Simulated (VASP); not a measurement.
# CaAlSiH (P3m1) in VASP: notebook

One crystal, CaAlSiH, is run at these levels: LDA; tasks: single point.

Program: VASP 6.6.1. These are calculated values, not measurements. Logs are shortened: lines on timing, memory, paths and dates and some standing lists are left out, and cuts for length are marked.

**1. The cell of the first run**

It takes space group P3m1 (No. 156, trigonal). The conventional cell has a = 4.021 Å, b = 4.021 Å, c = 4.383 Å, α = 90.00°, β = 90.00°, γ = 120.00°. Ca (site symmetry 3m) is surrounded by 3 H at 2.35 Å. Al (site symmetry 3m) has 1 H at 1.70 Å as nearest neighbours. Si (site symmetry 3m) is surrounded by 3 Al at 2.39 Å. Around H (site symmetry 3m) lie 1 Al at 1.70 Å.

The cell comes from a database or a generator and needn't be the stable form of this composition.

**2. Single point, LDA (mode 4 frozen in at +0.118 Å, equal normal strain along x, y and z -0.0167)**

The input, INCAR:

```
PREC = Accurate
ENCUT = 520
EDIFF = 1E-6
ISMEAR = 0
SIGMA = 0.03
LREAL = F
LASPH = T
NELM = 100
ALGO = Normal
ISIF = 2
LWAVE = F
LCHARG = F
GGA = CA
NBANDS = 17
```

The input, KPOINTS:

```
regular mesh
0
Gamma
  9 9 8
```

The input, POSCAR:

```
CaAlSiH
1.0
    4.0212583618      0.0000000000      0.0000000000
   -2.0106291809      3.4825118964      0.0000000000
    0.0000000000      0.0000000000      4.3831363127
Ca Al Si H
1 1 1 1
Direct
    1.0000000000      0.0000000000     -0.0076153543
    0.6666666667      0.3333333333      0.4583131213
    0.3333333333      0.6666666667      0.5924134581
    0.6666666667      0.3333333333      0.0715695219
```

Potentials or basis: VASP PAW LDA potentials, release 64 (Ca_sv, Al, Si, H).

Run with:

```sh
cat potpaw_LDA.64/Ca_sv/POTCAR potpaw_LDA.64/Al/POTCAR potpaw_LDA.64/Si/POTCAR potpaw_LDA.64/H/POTCAR > POTCAR
mpirun -np 1 vasp_std > vasp.out
```

OUTCAR:

```text
PREC = Accurate
   ENCUT = 520
   EDIFF = 1E-6
   ISMEAR = 0
   LREAL = F
   LASPH = T
   NELM = 100
   ISIF = 2
   GGA = CA

 ion  position               nearest neighbor table
   1  0.000  0.000  0.992-   3 2.91   3 2.91   3 2.91   2 3.09   2 3.09   2 3.09
   2  0.667  0.333  0.458-   4 1.70   3 2.39   3 2.39   3 2.39   1 3.09   1 3.09   1 3.09
   3  0.333  0.667  0.592-   2 2.39   2 2.39   2 2.39   1 2.91   1 2.91   1 2.91
   4  0.667  0.333  0.072-   2 1.70

  LATTYP: Found a hexagonal cell.
 ALAT       =     4.0212583618
 C/A-ratio  =     1.0899912212

  Lattice vectors:

 A1 = (   4.0212583618,   0.0000000000,   0.0000000000)
 A2 = (  -2.0106291809,   3.4825118964,   0.0000000000)
 A3 = (   0.0000000000,   0.0000000000,   4.3831363127)

Analysis of symmetry for initial positions (statically):
=====================================================================
 Subroutine PRICEL returns:
 Original cell was already a primitive cell.

 Routine SETGRP: Setting up the symmetry group for a
 hexagonal supercell.

 Subroutine GETGRP returns: Found  6 space group operations
 (whereof  6 operations were pure point group operations)
 out of a pool of 24 trial point group operations.

The static configuration has the point symmetry C_3v.

Analysis of symmetry for dynamics (positions and initial velocities):
=====================================================================
 Subroutine PRICEL returns:
 Original cell was already a primitive cell.

 Routine SETGRP: Setting up the symmetry group for a
 hexagonal supercell.

 Subroutine GETGRP returns: Found  6 space group operations
 (whereof  6 operations were pure point group operations)
 out of a pool of 24 trial point group operations.

The dynamic configuration has the point symmetry C_3v.

 Subroutine INISYM returns: Found  6 space group operations
 (whereof  6 operations are pure point group operations),
 and found     1 'primitive' translations

----------------------------------------------------------------------------------------

                                     Primitive cell

  volume of cell :      61.3818

  direct lattice vectors                    reciprocal lattice vectors
     4.021258362  0.000000000  0.000000000     0.248678376  0.143574527  0.000000000
    -2.010629181  3.482511896  0.000000000     0.000000000  0.287149055  0.000000000
     0.000000000  0.000000000  4.383136313     0.000000000  0.000000000  0.228147137

  length of vectors
     4.021258362  4.021258362  4.383136313     0.287149055  0.287149055  0.228147137

  position of ions in fractional coordinates (direct lattice)
     0.000000000  0.000000000  0.992384646
     0.666666667  0.333333333  0.458313121
     0.333333333  0.666666667  0.592413458
     0.666666667  0.333333333  0.071569522

  ion indices of the primitive-cell ions
   primitive index   ion index
                 1           1
                 2           2
                 3           3
                 4           4

----------------------------------------------------------------------------------------

 KPOINTS: regular mesh

Automatic generation of k-mesh.
 Grid dimensions read from file:
 generate k-points for:    9    9    8

 Generating k-lattice:

  Cartesian coordinates                     Fractional coordinates (reciprocal lattice)
     0.027630931  0.015952725  0.000000000     0.111111111  0.000000000  0.000000000
     0.000000000  0.031905451  0.000000000     0.000000000  0.111111111  0.000000000
     0.000000000  0.000000000  0.028518392     0.000000000  0.000000000  0.125000000

  Length of vectors
     0.031905451  0.031905451  0.028518392

  Shift w.r.t. Gamma in fractional coordinates (k-lattice)
     0.000000000  0.000000000  0.000000000

 Subroutine IBZKPT returns following result:
 ===========================================

 Found     81 irreducible k-points:

 Following reciprocal coordinates:
            Coordinates               Weight
  0.000000  0.000000  0.000000      1.000000
  0.111111 -0.000000  0.000000      6.000000
  0.222222 -0.000000  0.000000      6.000000
  0.333333  0.000000  0.000000      6.000000
  0.444444 -0.000000  0.000000      6.000000
  0.111111  0.111111  0.000000      6.000000
[... 16 lines left out ...]
  0.222222  0.111111  0.125000     12.000000
 -0.111111  0.333333  0.125000     12.000000
 [... further k-points ...]
   k-points           NKPTS =     81   k-points in BZ     NKDIM =     81   number of bands    NBANDS=     17
   number of dos      NEDOS =    301   number of ions     NIONS =      4
   total plane-waves  NPLWV =  32400
   dimension x,y,z NGX =    30 NGY =   30 NGZ =   36
   dimension x,y,z NGXF=    60 NGYF=   60 NGZF=   72
   ions per type =               1   1   1   1
   NGX,Y,Z   is equivalent  to a cutoff of  12.40, 12.40, 13.65 a.u.
   NGXF,Y,Z  is equivalent  to a cutoff of  24.81, 24.81, 27.31 a.u.
 SYSTEM =  unknown system
   PREC   = accura    normal or accurate (medium, high low for compatibility)
   ISTART =      0    job   : 0-new  1-cont  2-samecut
   ICHARG =      2    charge: 1-file 2-atom 10-const
   ISPIN  =      1    spin polarized calculation?
   LNONCOLLINEAR =      F non collinear calculations
   LSORBIT =      F    spin-orbit coupling
   LASPH  =      T    aspherical Exc in radial PAW
   ENCUT  =  520.0 eV  38.22 Ry    6.18 a.u.   7.48  7.48  8.15*2*pi/ulx,y,z
   NELM   =    100;   NELMIN=  2; NELMDL= -5     # of ELM steps
   EDIFF  = 0.1E-05   stopping-criterion for ELM
   LREAL  =      F    real-space projection
   EDIFFG = 0.1E-04   stopping-criterion for IOM
   NSW    =      0    number of steps for IOM
   IBRION =     -1    ionic relax: 0-MD 1-quasi-New 2-CG
   NFREE  =      0    steps in history (QN), initial steepest desc. (CG)
   ISIF   =      2    stress and relaxation
   ISYM   =      2    0-nonsym 1-usesym 2-fastsym
   POTIM  = 0.5000    time-step for ionic-motion
   TEBEG  =    0.0;   TEEND  =   0.0 temperature during run
   PSTRESS=    0.0 pullay stress
   NELECT =      18.0000    total number of electrons
   NUPDOWN=      -1.0000    fix difference up-down
   EMIN   =  10.00;   EMAX   =-10.00  energy-range for DOS
   EFERMI =   0.00;   METHOD = LEGACY
   ISMEAR =     0;   SIGMA  =   0.03  broadening in eV -4-tet -1-fermi 0-gaus
   EFERMI_NEDOS =   21; number of points for ismear=-14 and -15
   IALGO  =     38    algorithm
   IMIX   =      4    mixing-type and parameters
     AMIX     =   0.40;   BMIX     =  1.00
     AMIX_MAG =   1.60;   BMIX_MAG =  1.00
  volume/ion in A,a.u.               =      15.35       103.56
  Fermi-wavevector in a.u.,A,eV,Ry     =   1.087642  2.055345 16.095206  1.182964
  Thomas-Fermi vector in A             =   2.223806
   LORBIT       =      0    0 simple, 1 ext, 2 COOP (PROOUT), +10 PAW based schemes
   GGA     = CA    functional components
   LHFCALC =     F    Hartree Fock is set to
   AEXX    =    0.0000 exact exchange contribution
   IVDW    =     0    specifies the selected vdW correction
   LEPSILON=     F    determine dielectric tensor
   LRPA    =     F    only Hartree local field effects (RPA)
 non-spin polarized calculation
 Gauss-broadening in eV      SIGMA  =   0.03
  energy-cutoff  :      520.00
  volume of cell :       61.38
 maximum number of plane-waves:      1678
 NGX is ok and might be reduce to    30
   NGX = 15   NGY = 15   NGZ = 17

 number of electron      18.0000002 magnetization

 Free energy of the ion-electron system (eV)
  ---------------------------------------------------
  ext. energy  EPLUGINS =         0.00000000
  ---------------------------------------------------
  free energy    TOTEN  =       -17.58183434 eV

  energy without entropy =      -17.58171387  energy(sigma->0) =      -17.58177411

 E-fermi :   5.9440     XC(G=0): -10.1527

 val. band max:        5.6759598761   @ k =   0.0000   0.0000   0.3750
 cond. band min:       5.9707522073   @ k =   0.0000   0.4444   0.1250
 fundamental gap:      0.2947923312
 Fermi energy:         5.9440186218

 k-point     1 :       0.0000    0.0000    0.0000
  band No.  band energies     occupation
      1     -34.4659      2.00000
      2     -15.8971      2.00000
      3     -15.7723      2.00000
      4     -15.7723      2.00000
      5      -4.7104      2.00000
      6       1.2582      2.00000
[... 9 lines left out ...]
     16      10.1384      0.00000
     17      10.1727      0.00000

 k-point     2 :       0.1111   -0.0000    0.0000
  band No.  band energies     occupation
      1     -34.4648      2.00000
      2     -15.8946      2.00000
      3     -15.7887      2.00000
      4     -15.7756      2.00000
      5      -4.5612      2.00000
      6       1.1554      2.00000
[... 9 lines left out ...]
     16      10.4370      0.00000
     17      10.7003      0.00000

 k-point     3 :       0.2222   -0.0000    0.0000
  band No.  band energies     occupation
      1     -34.4621      2.00000
      2     -15.8885      2.00000
      3     -15.8298      2.00000
      4     -15.7839      2.00000
      5      -4.1266      2.00000
      6       0.7128      2.00000
[... 9 lines left out ...]
     16      11.2627      0.00000
     17      11.3842      0.00000

 k-point     4 :       0.3333    0.0000    0.0000
  band No.  band energies     occupation
      1     -34.4590      2.00000
      2     -15.8822      2.00000
      3     -15.8752      2.00000
      4     -15.7934      2.00000
      5      -3.4474      2.00000
      6      -0.1615      2.00000
[... 9 lines left out ...]
     16      11.9931      0.00000
     17      12.6162      0.00000
[... 343 lines left out ...]
      1     -34.4627      2.00000
      2     -15.8971      2.00000
      3     -15.8152      2.00000
      4     -15.7823      2.00000
      5      -4.1756      2.00000
      6       0.6534      2.00000
[... 9 lines left out ...]
     16      10.5502      0.00000
     17      11.6496      0.00000

 k-point    23 :       0.2222    0.1111    0.1250
  band No.  band energies     occupation
      1     -34.4598      2.00000
      2     -15.8900      2.00000
      3     -15.8549      2.00000
      4     -15.7946      2.00000
      5      -3.6349      2.00000
      6       0.2449      2.00000
[... 9 lines left out ...]
     16      11.1925      0.00000
     17      12.1031      0.00000

 k-point    24 :      -0.1111    0.3333    0.1250
  band No.  band energies     occupation
      1     -34.4598      2.00000
      2     -15.8902      2.00000
      3     -15.8547      2.00000
      4     -15.7946      2.00000
      5      -3.6264      2.00000
      6       0.1741      2.00000
[... 9 lines left out ...]
     16      11.5684      0.00000
     17      12.2806      0.00000

 [... further k-points ...]

------------------------ aborting loop because EDIFF is reached ----------------------------------------

  FORCE on cell =-STRESS in cart. coord.  units (eV):
  Direction    XX          YY          ZZ          XY          YZ          ZX
  --------------------------------------------------------------------------------------
  -------------------------------------------------------------------------------------
  Total        1.7218469      1.7218469      1.7438228      0.0000000     -0.0000000      0.0000000
  in kB       44.9433609     44.9433609     45.5169730      0.0000000     -0.0000000      0.0000000
  external PRESSURE =      45.1345650 kB  Pullay stress =       0.0000000 kB

 VOLUME and BASIS-vectors are now :
 -----------------------------------------------------------------------------
  energy-cutoff  :      520.00
  volume of cell :       61.38
      direct lattice vectors                 reciprocal lattice vectors
     4.021258362  0.000000000  0.000000000     0.248678376  0.143574527  0.000000000
    -2.010629181  3.482511896  0.000000000     0.000000000  0.287149055  0.000000000
     0.000000000  0.000000000  4.383136313     0.000000000  0.000000000  0.228147137

 POSITION                                       TOTAL-FORCE (eV/Angst)
 -----------------------------------------------------------------------------------
      0.00000      0.00000      4.34976        -0.000000      0.000000      0.448650
      2.01063      1.16084      2.00885        -0.000000      0.000000      0.247577
     -0.00000      2.32167      2.59663         0.000000     -0.000000     -0.499943
      2.01063      1.16084      0.31370        -0.000000     -0.000000     -0.196285
 -----------------------------------------------------------------------------------
    total drift:                                0.000000     -0.000000      0.000258

  FREE ENERGIE OF THE ION-ELECTRON SYSTEM (eV)
  ---------------------------------------------------
  free  energy   TOTEN  =       -17.5818343418 eV

  energy  without entropy=      -17.5817138725  energy(sigma->0) =      -17.58177411
```

Wall time 59 s (1 thread of Intel Xeon Platinum 8259CL at 2.50GHz (Skylake/Cascade Lake), shared host); peak memory 0.23 GiB.

What came out:

| Quantity | Value |
| --- | --- |
| Free energy | -17.5818 eV |
| Pressure | 4.5 GPa |
| Largest force | 0.500 eV/Å |
| Band gap on the k mesh | none (metal or under the smearing width) |

Forces on the atoms (eV/Å):
```
Ca   0.000  0.000  0.449
Al   0.000  0.000  0.248
Si   0.000  0.000 -0.500
H    0.000  0.000 -0.196
```

**3. Single point, LDA (mode 4 frozen in at +0.118 Å, equal normal strain along x, y and z +0.0167)**

The input, INCAR:

```
ALGO = Fast ; EDIFF = 1E-7
ENCUT = 520 ; GGA = CA
ISIF = 2 ; ISMEAR = 0
LASPH = T ; LCHARG = F
LREAL = F ; LWAVE = F
NBANDS = 17 ; NELM = 100
PREC = Accurate ; SIGMA = 0.03
```

The input, KPOINTS:

```
k-points
0
Gamma
  9 9 8
```

The input, POSCAR:

```
CaAlSiH
1.0
    4.1578494624      0.0000000000      0.0000000000
   -2.0789247312      3.6008032596      0.0000000000
    0.0000000000      0.0000000000      4.5320194133
Ca Al Si H
1 1 1 1
Direct
    1.0000000000      0.0000000000     -0.0076153543
    0.6666666667      0.3333333333      0.4583131213
    0.3333333333      0.6666666667      0.5924134581
    0.6666666667      0.3333333333      0.0715695219
```

Potentials or basis: VASP PAW LDA potentials, release 64 (Ca_sv, Al, Si, H).

Run with:

```sh
cat potpaw_LDA.64/Ca_sv/POTCAR potpaw_LDA.64/Al/POTCAR potpaw_LDA.64/Si/POTCAR potpaw_LDA.64/H/POTCAR > POTCAR
mpirun -np 1 vasp_std > vasp.out
```

It took 2.2 min on 1 thread of Intel Xeon Platinum 8259CL at 2.50GHz (Skylake/Cascade Lake), shared host; peak memory 0.24 GiB.

It converged, with:

| Property | Result |
| --- | --- |
| Free energy | -17.6028 eV |
| Pressure | -3.0 GPa |
| Largest force | 0.492 eV/Å |
| Band gap on the k mesh | 0.04 eV, indirect (least direct gap 1.06 eV) |

Forces in eV/Å, atoms in the order of the input:
```
Ca   0.000  0.000  0.250
Al   0.000  0.000  0.115
Si   0.000  0.000 -0.492
H    0.000  0.000  0.127
```

Stress tensor (GPa, compression positive):
```
-3.88  0.00  0.00
 0.00 -3.88  0.00
 0.00  0.00 -1.16
```

Levels at points of the mesh, in eV from the valence-band top:
```tsv
k point	band 7	band 8	band 9	band 10	band 11	band 12
(0.00, 0.00, 0.00)	-2.06	-1.23	-1.23	1.23	2.29	2.29
(0.00, 0.00, 0.50)	-0.67	-0.67	0.00	1.06	1.06	1.89
```

Caveat: an odd mesh through Γ misses points on the zone boundary, where band edges often lie.
